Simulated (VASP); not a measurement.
# LaIn3 (Pm-3m) in VASP: vibrations by perturbation theory with PBEsol

Aim: the vibrations by perturbation theory of LaIn3 with PBEsol.

Everything below comes from runs of VASP 6.6.1. Logs are shortened: lines on timing, memory, paths and dates and some standing lists are left out, and cuts for length are marked.

## (1) The cell of the first run

The structure is cubic, space group Pm-3m (No. 221). Conventional cell: a = 4.706 Å, b = 4.706 Å, c = 4.706 Å, α = 90.00°, β = 90.00°, γ = 90.00°. Within 4.4 Å of La (site symmetry m-3m) lie 12 In at 3.33 Å. Within 4.4 Å of In (site symmetry 4/mmm) lie 4 La at 3.33 Å and 8 In at 3.33 Å.

## (2) Vibrations by perturbation theory, PBEsol

Contents of INCAR:

```
PREC = Accurate ; ENCUT = 520
EDIFF = 1E-8 ; ISMEAR = -1
SIGMA = 0.08 ; LREAL = F
LASPH = T ; NELM = 100
ALGO = Normal ; ISIF = 2
LWAVE = F ; LCHARG = F
GGA = PS ; NBANDS = 33
IBRION = 8 ; NSW = 1
```

Contents of KPOINTS:

```
Automatic mesh
0
Gamma
  8 8 8
```

Contents of POSCAR:

```
LaIn3
1.0
    4.7061201632      0.0000000000      0.0000000000
    0.0000000000      4.7061201632      0.0000000000
    0.0000000000      0.0000000000      4.7061201632
La In
1 3
Direct
    0.0000000000      0.0000000000      0.0000000000
    0.5000000000      0.0000000000      0.5000000000
    0.0000000000      0.5000000000      0.5000000000
    0.5000000000      0.5000000000      0.0000000000
```

Potentials or basis: VASP PAW PBE potentials, release 64 (La, In_d).

Started as:

```sh
$ cat potpaw_PBE.64/La/POTCAR potpaw_PBE.64/In_d/POTCAR > POTCAR
$ mpirun -np 1 vasp_std > vasp.out
```

OUTCAR:

```text
PREC = Accurate
   ENCUT = 520
   EDIFF = 1E-8
   ISMEAR = -1
   LREAL = F
   LASPH = T
   NELM = 100
   ISIF = 2
   GGA = PS
   IBRION = 8
   NSW = 1

 ion  position               nearest neighbor table
   1  0.000  0.000  0.000-   2 3.33   3 3.33   4 3.33   2 3.33   3 3.33   3 3.33   4 3.33   3 3.33
                             2 3.33   4 3.33   2 3.33   4 3.33
   2  0.500  0.000  0.500-   1 3.33   3 3.33   4 3.33   1 3.33   4 3.33   3 3.33   4 3.33   4 3.33
                             1 3.33   3 3.33   1 3.33   3 3.33
   3  0.000  0.500  0.500-   1 3.33   2 3.33   4 3.33   1 3.33   4 3.33   1 3.33   2 3.33   1 3.33
                             2 3.33   4 3.33   4 3.33   2 3.33
   4  0.500  0.500  0.000-   1 3.33   2 3.33   3 3.33   2 3.33   3 3.33   1 3.33   2 3.33   2 3.33
                             1 3.33   3 3.33   3 3.33   1 3.33

  LATTYP: Found a simple cubic cell.
 ALAT       =     4.7061201632

  Lattice vectors:

 A1 = (   4.7061201632,   0.0000000000,   0.0000000000)
 A2 = (   0.0000000000,   4.7061201632,   0.0000000000)
 A3 = (   0.0000000000,   0.0000000000,   4.7061201632)

Analysis of symmetry for initial positions (statically):
=====================================================================
 Subroutine PRICEL returns:
 Original cell was already a primitive cell.

 Routine SETGRP: Setting up the symmetry group for a
 simple cubic supercell.

 Subroutine GETGRP returns: Found 48 space group operations
 (whereof 48 operations were pure point group operations)
 out of a pool of 48 trial point group operations.

The static configuration has the point symmetry O_h .

Analysis of symmetry for dynamics (positions and initial velocities):
=====================================================================
 Subroutine PRICEL returns:
 Original cell was already a primitive cell.

 Routine SETGRP: Setting up the symmetry group for a
 simple cubic supercell.

 Subroutine GETGRP returns: Found 48 space group operations
 (whereof 48 operations were pure point group operations)
 out of a pool of 48 trial point group operations.

The dynamic configuration has the point symmetry O_h .

 Subroutine INISYM returns: Found 48 space group operations
 (whereof 48 operations are pure point group operations),
 and found     1 'primitive' translations

----------------------------------------------------------------------------------------

                                     Primitive cell

  volume of cell :     104.2291

  direct lattice vectors                    reciprocal lattice vectors
     4.706120163  0.000000000  0.000000000     0.212489262  0.000000000  0.000000000
     0.000000000  4.706120163  0.000000000     0.000000000  0.212489262  0.000000000
     0.000000000  0.000000000  4.706120163     0.000000000  0.000000000  0.212489262

  length of vectors
     4.706120163  4.706120163  4.706120163     0.212489262  0.212489262  0.212489262

  position of ions in fractional coordinates (direct lattice)
     0.000000000  0.000000000  0.000000000
     0.500000000  0.000000000  0.500000000
     0.000000000  0.500000000  0.500000000
     0.500000000  0.500000000  0.000000000

  ion indices of the primitive-cell ions
   primitive index   ion index
                 1           1
[... 136 lines left out ...]
      3      -7.8203      2.00000
      4      -7.8203      2.00000
      5      -6.1384      2.00000
      6      -6.1384      2.00000
[... 853 lines left out ...]
     32      10.7425      0.00000
     33      10.7858      0.00000

 [... further k-points ...]

------------------------ aborting loop because EDIFF is reached ----------------------------------------

  FORCE on cell =-STRESS in cart. coord.  units (eV):
  Direction    XX          YY          ZZ          XY          YZ          ZX
  --------------------------------------------------------------------------------------
  -------------------------------------------------------------------------------------
  Total       -0.0322169     -0.0322169     -0.0322169      0.0000000      0.0000000     -0.0000000
  in kB       -0.4952281     -0.4952281     -0.4952281      0.0000000      0.0000000     -0.0000000
  external PRESSURE =      -0.4952281 kB  Pullay stress =       0.0000000 kB

 VOLUME and BASIS-vectors are now :
 -----------------------------------------------------------------------------
  energy-cutoff  :      520.00
  volume of cell :      104.23
      direct lattice vectors                 reciprocal lattice vectors
     4.706120163  0.000000000  0.000000000     0.212489262  0.000000000  0.000000000
     0.000000000  4.706120163  0.000000000     0.000000000  0.212489262  0.000000000
     0.000000000  0.000000000  4.706120163     0.000000000  0.000000000  0.212489262

 POSITION                                       TOTAL-FORCE (eV/Angst)
 -----------------------------------------------------------------------------------
      0.00000      0.00000      0.00000         0.000000      0.000000      0.000000
      2.35306      0.00000      2.35306         0.000000      0.000000      0.000000
      0.00000      2.35306      2.35306         0.000000      0.000000      0.000000
      2.35306      2.35306      0.00000         0.000000      0.000000      0.000000
 -----------------------------------------------------------------------------------
    total drift:                                0.000000      0.000000      0.000000

  FREE ENERGIE OF THE ION-ELECTRON SYSTEM (eV)
  ---------------------------------------------------
  free  energy   TOTEN  =       -16.4229189771 eV

  energy  without entropy=      -16.3868714884  energy(sigma->0) =      -16.40489523

[... ionic steps 2 to 3 ...]

--------------------------------------- Ionic step        4  -------------------------------------------

------------------------ aborting loop because EDIFF is reached ----------------------------------------

[... ionic steps 5 to 6 ...]

--------------------------------------- Ionic step        7  -------------------------------------------

------------------------ aborting loop because EDIFF is reached ----------------------------------------

--------------------------------------- Ionic step        8  -------------------------------------------

 Free energy of the ion-electron system (eV)
  ---------------------------------------------------
  ---------------------------------------------------
  free energy    TOTEN  =        -0.23901391 eV

  energy without entropy =       -0.23901391

------------------------ aborting loop because EDIFF is reached ----------------------------------------

 INTERNAL STRAIN TENSOR  FOR ION    2  DIRECTION 2   (eV/Angst):
 -----------------------------------------------------------------------------
    -0.00627  0.00000  0.00000
     0.00000  0.01479  0.00000
     0.00000 -0.00000 -0.00627

 INTERNAL STRAIN TENSOR FOR ION    4 for displacements in x,y,z  (eV/Angst):
          X           Y           Z          XY          YZ          ZX
  --------------------------------------------------------------------------------
  x     0.00000     0.00000     0.00000     0.00000     0.00000     0.00000
  y     0.00000     0.00000     0.00000     0.00000     0.00000     0.00000
  z     0.00000     0.00000     0.00000     0.00000     0.00000     0.00000

 SECOND DERIVATIVES (NOT SYMMETRIZED)
 ------------------------------------
               1X          1Y          1Z          2X          2Y          2Z          3X          3Y          3Z          4X          4Y          4Z
  1X    -6.330938   -0.000000   -0.000000    3.188644    0.000000   -0.000000   -0.046350    0.000000    0.000000    3.188644   -0.000000   -0.000000
  1Y    -0.000000   -6.330938   -0.000000    0.000000   -0.046350   -0.000000   -0.000000    3.188644   -0.000000    0.000000    3.188644    0.000000
  1Z    -0.000000   -0.000000   -6.330938   -0.000000   -0.000000    3.188644   -0.000000   -0.000000    3.188644    0.000000    0.000000   -0.046350
  2X     3.167825    0.000000    0.000000   -3.905080    0.000000    0.000000    1.033431    0.000000    0.000000   -0.296175    0.000000    0.000000
  2Y     0.000000   -0.071822    0.000000    0.000000   -2.005352    0.000000    0.000000    1.038587    0.000000   -0.000000    1.038587   -0.000000
  2Z     0.000000    0.000000    3.167825    0.000000    0.000000   -3.905080    0.000000    0.000000   -0.296175    0.000000    0.000000    1.033431
  3X    -0.071822    0.000000    0.000000    1.038587   -0.000000    0.000000   -2.005352    0.000000    0.000000    1.038587   -0.000000   -0.000000
  3Y     0.000000    3.167825    0.000000    0.000000    1.033431    0.000000    0.000000   -3.905080    0.000000    0.000000   -0.296175    0.000000
  3Z     0.000000    0.000000    3.167825    0.000000    0.000000   -0.296175    0.000000    0.000000   -3.905080    0.000000    0.000000    1.033431
  4X     3.167825    0.000000    0.000000   -0.296175    0.000000    0.000000    1.033431    0.000000    0.000000   -3.905080    0.000000    0.000000
  4Y     0.000000    3.167825    0.000000    0.000000    1.033431    0.000000    0.000000   -0.296175    0.000000    0.000000   -3.905080    0.000000
  4Z     0.000000    0.000000   -0.071822    0.000000   -0.000000    1.038587   -0.000000    0.000000    1.038587   -0.000000    0.000000   -2.005352

 Eigenvectors and eigenvalues of the dynamical matrix
 ----------------------------------------------------

   1 f  =    4.373253 THz    27.477961 2PiTHz  145.876028 cm-1    18.086314 meV
             X         Y         Z           dx          dy          dz
      0.000000  0.000000  0.000000     0.486538   -0.529831   -0.122666
      2.353060  0.000000  2.353060    -0.314944   -0.105891    0.079404
      0.000000  2.353060  2.353060     0.097239    0.342968    0.079404
      2.353060  2.353060  0.000000    -0.314944    0.342968   -0.024516
[... 71 lines left out ...]
  12 f/i=    0.010284 THz     0.064617 2PiTHz    0.343042 cm-1     0.042532 meV
             X         Y         Z           dx          dy          dz
      0.000000  0.000000  0.000000     0.260459    0.463335    0.046072
      2.353060  0.000000  2.353060     0.238082    0.425184    0.042113
      0.000000  2.353060  2.353060     0.239013    0.423527    0.042113
      2.353060  2.353060  0.000000     0.238082    0.423527    0.042278

--------------------------------------------------------------------------------------------------------

 ELASTIC MODULI CONTR FROM IONIC RELAXATION (kBar)
 Direction    XX          YY          ZZ          XY          YZ          ZX
 --------------------------------------------------------------------------------
 XX           0.0000      0.0000      0.0000      0.0000      0.0000      0.0000
 YY           0.0000      0.0000      0.0000      0.0000      0.0000      0.0000
 ZZ           0.0000      0.0000      0.0000      0.0000      0.0000      0.0000
 XY           0.0000      0.0000      0.0000      0.0000      0.0000      0.0000
 YZ           0.0000      0.0000      0.0000      0.0000      0.0000      0.0000
 ZX           0.0000      0.0000      0.0000      0.0000      0.0000      0.0000
 --------------------------------------------------------------------------------
```

Run time: 51 min. Hardware: 1 thread of Intel Xeon 8259CL, shared host; peak memory 0.93 GiB.

What came out:

| Property | Result |
| --- | --- |
| Highest phonon frequency at Γ | 146 cm⁻¹ |

Phonon frequencies in cm⁻¹ (negative: imaginary):
```
              q point                          frequencies
(0.000, 0.000, 0.000)  0 0 0 76 76 76 92 92 92 146 146 146
```

Caveat: the PAW data sets were made with another functional, which shifts forces and pressure a little; spin-orbit coupling is left out, which moves the levels of the heavy elements.
